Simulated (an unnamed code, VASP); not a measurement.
# NaNiO2 in two plane-wave programs

One calculation is typed for both programs; each brings its own data sets and cutoff. How far apart do they land?

Main program and level: unnamed code; plane waves, with VASP 6.6.1 beside it; relaxation of cell and atoms at PBEsol and relaxation of cell and atoms at r2SCAN with rVV10.

## 1. The structure

It takes space group R-3m (No. 166, trigonal). The conventional cell has a = 2.945 Å, b = 2.945 Å, c = 15.519 Å, α = 90.00°, β = 90.00°, γ = 120.00°. Na has 6 O at 2.33 Å nearest. Ni has 6 O at 1.97 Å nearest. Nearest to O lie 3 Ni at 1.97 Å and 3 Na at 2.33 Å. Farther neighbours and most contacts between anions are not listed.

Structure file:

```cif
data_structure
_symmetry_space_group_name_H-M 'P 1'
_symmetry_Int_Tables_number 1
_cell_length_a 5.4452
_cell_length_b 5.4452
_cell_length_c 5.4452
_cell_angle_alpha 31.381
_cell_angle_beta 31.381
_cell_angle_gamma 31.381
_cell_volume 38.86
loop_
_atom_site_label
_atom_site_type_symbol
_atom_site_fract_x
_atom_site_fract_y
_atom_site_fract_z
_atom_site_occupancy
Na1 Na 0.50000 0.50000 0.50000 1
Ni2 Ni 0.00000 0.00000 0.00000 1
O3 O 0.26897 0.26897 0.26897 1
O4 O 0.73103 0.73103 0.73103 1
```

## 2. VASP: relaxation of cell and atoms, PBEsol

The relaxed volume is the usual yardstick between codes: its relative difference is about their pressure difference at one cell divided by the bulk modulus.

Lines of VASP's logs that name or quote its potential files are left out.

File INCAR:

```
SYSTEM = NaNiO2
PREC = Accurate
ENCUT = 560
EDIFF = 1E-06
NELM = 100
ISMEAR = -1
SIGMA = 0.05
LREAL = .FALSE.
ALGO = Normal
GGA = PS
NBANDS = 23
ISPIN = 2
MAGMOM = 0.01 1.01 -0.01 -0.01
LASPH = .TRUE.
LMAXMIX = 4
LORBIT = 11
LWAVE = .FALSE.
LCHARG = .FALSE.
KPAR = 8
IBRION = 2
NSW = 60
ISIF = 3
EDIFFG = -0.01
```

File POSCAR:

```
NaNiO2
1.0
    1.4725919176      0.8502013400      5.1728483878
   -1.4725919176      0.8502013400      5.1728483878
    0.0000000000     -1.7004026800      5.1728483878
Na Ni O
1 1 2
Direct
    0.5000000000      0.5000000000      0.5000000000
    0.0000000000      0.0000000000      0.0000000000
    0.2689656700      0.2689656700      0.2689656700
    0.7310343300      0.7310343300      0.7310343300
```

File KPOINTS:

```
Automatic mesh
0
Gamma
10 10 10
0 0 0
```

The projector-augmented-wave data sets are Na_pv, Ni and O (PBE family, release 64).

On the command line:

```sh
$ mpirun -np 8 vasp_std
```

Numbers of over 12 decimals in the logs are rounded to 6 here.

What it wrote:

```text
[banner, memory and clock lines left out]
running    8 mpi-ranks, on    1 nodes
 distrk:  each k-point on    1 cores,    8 groups
 distr:  one band on    1 cores,    1 groups

 POSCAR found type information on POSCAR NaNiO
 POSCAR found :  3 types and       4 ions
|                                                                             |
|           W    W    AA    RRRRR   N    N  II  N    N   GGGG   !!!           |
|           W    W   A  A   R    R  NN   N  II  NN   N  G    G  !!!           |
|           W    W  A    A  R    R  N N  N  II  N N  N  G       !!!           |
|           W WW W  AAAAAA  RRRRR   N  N N  II  N  N N  G  GGG   !            |
|           WW  WW  A    A  R   R   N   NN  II  N   NN  G    G                |
|           W    W  A    A  R    R  N    N  II  N    N   GGGG   !!!           |
|                                                                             |
|     For optimal performance we recommend to set                             |
|       NCORE = 2 up to number-of-cores-per-socket                            |
|     NCORE specifies how many cores store one orbital (NPAR=cpu/NCORE).      |
|     This setting can greatly improve the performance of VASP for DFT.       |
|     The default, NCORE=1 might be grossly inefficient on modern             |
|     multi-core architectures or massively parallel machines. Do your        |
|     Unfortunately you need to use the default for GW and RPA                |
|     calculations (for HF NCORE is supported but not extensively tested      |
|     yet).                                                                   |
|                                                                             |

|                                                                             |
|               ----> ADVICE to this user running VASP <----                  |
|                                                                             |
|     You enforced a specific xc type in the INCAR file but a different       |
|     [... a line on the potential file left out ...]
|     I HOPE YOU KNOW WHAT YOU ARE DOING!                                     |
|                                                                             |

 LDA part: xc-table for (Slater+PW92), standard interpolation
 POSCAR, INCAR and KPOINTS ok, starting setup
 FFT: planning ... GRIDC
 FFT: planning ... GRID_SOFT
 FFT: planning ... GRID
 WAVECAR not read
 entering main loop
       N       E                     dE             d eps       ncg     rms          rms(c)
DAV:   1     0.274954262281E+03    0.27495E+03   -0.15112E+04 10878   0.175E+03
DAV:   2    -0.311723970626E+01   -0.27807E+03   -0.25540E+03 11331   0.421E+02
DAV:   3    -0.286228990437E+02   -0.25506E+02   -0.25029E+02 12730   0.129E+02
DAV:   4    -0.291273624069E+02   -0.50446E+00   -0.50373E+00 12149   0.193E+01
DAV:   5    -0.291389018669E+02   -0.11539E-01   -0.11539E-01 13802   0.280E+00    0.225E+01
DAV:   6    -0.301322191648E+02   -0.99332E+00   -0.14632E+02 14853   0.111E+02    0.344E+01
DAV:   7    -0.224576234432E+02    0.76746E+01   -0.28026E+01 12401   0.860E+01    0.611E+00
DAV:   8    -0.225618200756E+02   -0.10420E+00   -0.17121E+00 12248   0.106E+01    0.330E+00
DAV:   9    -0.225563490327E+02    0.54710E-02   -0.69175E-02 13980   0.241E+00    0.118E+00
DAV:  10    -0.225538280566E+02    0.25210E-02   -0.14503E-02 13526   0.210E+00    0.409E-01
DAV:  11    -0.225538853053E+02   -0.57249E-04   -0.15320E-03 15563   0.363E-01    0.110E-01
DAV:  12    -0.225539521119E+02   -0.66807E-04   -0.20015E-04 14366   0.191E-01    0.582E-02
DAV:  13    -0.225539490458E+02    0.30661E-05   -0.13944E-04 15426   0.184E-01    0.233E-02
DAV:  14    -0.225539475651E+02    0.14807E-05   -0.11626E-05 12657   0.323E-02    0.676E-03
DAV:  15    -0.225539474835E+02    0.81616E-07   -0.10272E-06  8592   0.185E-02
   1 F= -.22553947E+02 E0= -.22543694E+02  d E =-.225539E+02  mag=     1.0000
[...]
2 F= -.22558473E+02 E0= -.22548631E+02  d E =-.452516E-02  mag=     1.0000
[...]
3 F= -.22558588E+02 E0= -.22548687E+02  d E =-.464017E-02  mag=     1.0000
[...]
4 F= -.22559911E+02 E0= -.22550214E+02  d E =-.132287E-02  mag=     1.0000
 trial-energy change:   -0.001323  1 .order   -0.001305   -0.002186   -0.000425
 step:   1.1904(harm=  1.2065)  dis= 0.00670  next Energy=   -22.559958 (dE=-0.137E-02)
 bond charge predicted
       N       E                     dE             d eps       ncg     rms          rms(c)
DAV:   1    -0.225604436423E+02   -0.53301E-03   -0.24280E-02 11155   0.159E+00    0.176E-01
DAV:   2    -0.225601990816E+02    0.24456E-03   -0.31825E-03 13459   0.984E-01    0.150E-01
DAV:   3    -0.225600261519E+02    0.17293E-03   -0.13223E-03 14243   0.673E-01    0.719E-02
DAV:   4    -0.225599806209E+02    0.45531E-04   -0.17998E-04 14481   0.218E-01    0.202E-02
DAV:   5    -0.225599754235E+02    0.51974E-05   -0.21256E-05 15882   0.461E-02    0.103E-02
DAV:   6    -0.225599747721E+02    0.65136E-06   -0.16680E-06  7761   0.194E-02
   5 F= -.22559975E+02 E0= -.22550326E+02  d E =-.138712E-02  mag=     1.0000
 curvature:  -0.72 expect dE=-0.668E-05 dE for cont linesearch -0.569E-05
 trial: gam=-0.05992 g(F)=  0.148E-05 g(S)=  0.775E-05 ort = 0.146E-03 (trialstep = 0.102E+01)
 search vector abs. value=  0.147E-05
 reached required accuracy - stopping structural energy minimisation
```

Hardware: 8 MPI ranks of Intel Xeon 6975P-C (Granite Rapids), shared host.

OUTCAR, selected parts (step 2):

```text
ion  position               nearest neighbor table
   1  0.500  0.500  0.500-   3 2.33   4 2.33   3 2.33   3 2.33   4 2.33   4 2.33
   2  0.000  0.000  0.000-   4 1.97   3 1.97   4 1.97   4 1.97   3 1.97   3 1.97
   3  0.269  0.269  0.269-   2 1.97   2 1.97   2 1.97   1 2.33   1 2.33   1 2.33
   4  0.731  0.731  0.731-   2 1.97   2 1.97   2 1.97   1 2.33   1 2.33   1 2.33

  LATTYP: Found a trigonal (rhomboedric) cell.
 ALAT       =     5.4451565375
 COS(alpha) =     0.8537236611

 Subroutine GETGRP returns: Found 12 space group operations
 (whereof 12 operations were pure point group operations)

The static configuration has the point symmetry D_3d.

 Found    116 irreducible k-points:

   k-points           NKPTS =    116   k-points in BZ     NKDIM =    116   number of bands    NBANDS=     23

   dimension x,y,z NGX =    42 NGY =   42 NGZ =   42
   dimension x,y,z NGXF=    84 NGYF=   84 NGZF=   84

   ENCUT  =  560.0 eV  41.16 Ry    6.42 a.u.  10.51 10.51 10.51*2*pi/ulx,y,z

   NELECT =      29.0000    total number of electrons

 k-points in reciprocal lattice and weights: Automatic mesh
   0.00000000  0.00000000  0.00000000       0.001
   0.10000000  0.00000000  0.00000000       0.006
   0.20000000  0.00000000  0.00000000       0.006
   0.30000000  0.00000000 -0.00000000       0.006
   0.40000000  0.00000000  0.00000000       0.006
   0.50000000  0.00000000 -0.00000000       0.003
   0.10000000  0.10000000  0.00000000       0.006
   0.20000000  0.10000000 -0.00000000       0.012
   0.30000000  0.10000000  0.00000000       0.012
[...]
-0.40000000  0.50000000  0.40000000       0.006
   0.50000000  0.50000000  0.50000000       0.001

 average (electrostatic) potential at core
       1 -43.2689       2 -86.7820       3 -70.2609       4 -70.2609

 E-fermi :   5.1839

 spin component 1
 k-point     1 :       0.0000    0.0000    0.0000
  band No.  band energies     occupation
    ...
     10       2.6854      1.00000
     11       2.8252      1.00000
     12       2.9425      1.00000
     13       2.9425      1.00000
     14       3.7051      1.00000
     15       5.7741      0.00001
     16       5.7741      0.00001
     17       8.5405      0.00000
     18      12.5385      0.00000
     19      14.6644      0.00000
    ...

 k-point     2 :       0.1000    0.0000    0.0000
  band No.  band energies     occupation
    ...
     10       2.2713      1.00000
     11       2.8498      1.00000
     12       3.1134      1.00000
     13       3.2927      1.00000
     14       3.7848      1.00000
     15       5.4773      0.00282
     16       5.7065      0.00003
     17       9.0085      0.00000
     18      12.9325      0.00000
     19      14.8269      0.00000
    ...

 k-point     3 :       0.2000    0.0000    0.0000
  band No.  band energies     occupation
    ...
     11       2.8156      1.00000
     12       3.2131      1.00000
     13       3.5304      1.00000
     14       3.8306      1.00000
     15       4.8985      0.99669
     16       5.5916      0.00029
     17      10.0950      0.00000
     18      13.7054      0.00000
     19      15.2805      0.00000
     20      18.4312      0.00000
    ...

 k-point     4 :       0.3000    0.0000   -0.0000
  band No.  band energies     occupation
    ...
     11       2.4763      1.00000
     12       3.0790      1.00000
     13       3.4553      1.00000
     14       3.7343      1.00000
     15       4.7402      0.99986
     16       5.5772      0.00038
     17      11.3610      0.00000
     18      14.1167      0.00000
     19      15.8295      0.00000
     20      16.9350      0.00000
    ...

 k-point     5 :       0.4000    0.0000    0.0000
  band No.  band energies     occupation
    ...
     11       1.8860      1.00000
     12       2.9376      1.00000
     13       3.2015      1.00000
     14       3.5432      1.00000
     15       4.9418      0.99218
     16       5.6419      0.00011
     17      12.5922      0.00000
     18      14.0256      0.00000
     19      15.6945      0.00000
     20      16.0853      0.00000
    ...

 k-point     6 :       0.5000    0.0000   -0.0000
  band No.  band energies     occupation
    ...
     11       1.7076      1.00000
     12       2.8267      1.00000
     13       3.0603      1.00000
     14       3.4533      1.00000
     15       5.0581      0.92519
     16       5.6774      0.00005
     17      13.4262      0.00000
     18      13.7907      0.00000
     19      15.0089      0.00000
     20      16.0979      0.00000
    ...

  Total        0.0167824      0.0167824      0.0088948      0.0000000      0.0000000      0.0000000
  in kB        0.6914443      0.6914443      0.3664689      0.0000000      0.0000000      0.0000000
  external PRESSURE =       0.5831192 kB  Pullay stress =       0.0000000 kB

  energy-cutoff  :      560.00
  volume of cell :       38.89
      direct lattice vectors                 reciprocal lattice vectors
     1.475147685  0.851676913  5.158775870     0.338949113  0.195692362  0.064614812
    -1.475147685  0.851676913  5.158775870    -0.338949113  0.195692362  0.064614812
     0.000000000 -1.703353826  5.158775870     0.000000000 -0.391384724  0.064614812

 POSITION                                       TOTAL-FORCE (eV/Angst)
 -----------------------------------------------------------------------------------
      0.00000      0.00000      7.73816         0.000000     -0.000000      0.000000
      0.00000      0.00000      0.00000        -0.000000     -0.000000     -0.000000
      0.00000      0.00000      4.18171        -0.000000      0.000000      0.003911
      0.00000      0.00000     11.29461        -0.000000     -0.000000     -0.003911
 -----------------------------------------------------------------------------------
    total drift:                               -0.000000      0.000000     -0.000000

  FREE ENERGIE OF THE ION-ELECTRON SYSTEM (eV)
  ---------------------------------------------------
  free  energy   TOTEN  =       -22.5599747721 eV

  energy  without entropy=      -22.5406772435  energy(sigma->0) =      -22.55032601

 reached required accuracy - stopping structural energy minimisation

 total charge
# of ion       s       p       d       tot
------------------------------------------
    1        0.072   6.011   0.000   6.083
    2        0.432   0.618   8.213   9.263
    3        1.560   3.392   0.000   4.952
    4        1.560   3.392   0.000   4.952
--------------------------------------------------
tot          3.625  13.412   8.213  25.250

 magnetization (x)
# of ion       s       p       d       tot
------------------------------------------
    1        0.005   0.004   0.000   0.009
    2       -0.003  -0.001   0.728   0.725
    3        0.013   0.087   0.000   0.100
    4        0.013   0.087   0.000   0.100
--------------------------------------------------
tot          0.029   0.178   0.728   0.936

[... 6 further parts left out ...]
```

CONTCAR:

```
NaNiO2
   1.00000000000000
     1.4751476848915557    0.8516769129335960    5.1587758697274619
    -1.4751476848915557    0.8516769129335960    5.1587758697274619
     0.0000000000000000   -1.7033538258671921    5.1587758697274619
  Na              Ni              O
     1     1     2
Direct
     0.5000000000000000    0.5000000000000000    0.5000000000000000
     0.0000000000000000    0.0000000000000000    0.0000000000000000
     0.2702006784519187    0.2702006784519187    0.2702006784519187
     0.7297993215480812    0.7297993215480812    0.7297993215480812
```

The cell holds one magnetic atom, so no antiferromagnetic order fits into it. Oxides and halides of Ni are often magnetic insulators, and a metal at this level, without U or exact exchange, may be an artefact. The run keeps the 12 symmetry operations of its start, so it cannot find a distortion of lower symmetry.

(Continued in part 2 of 2.)

[Lines on the potential files, build, host, timing and source positions are cut from VASP's logs without a mark.]

[Logs are printed without paths, hosts, clocks, repeated set-up lines and the standing remarks that a program may print on its own settings, such as how far it seeks lower states.]

[Hosts, paths, dates, database ids (printed as entryN), source tags and the programs' standing remarks are cut or masked in the printed files.]
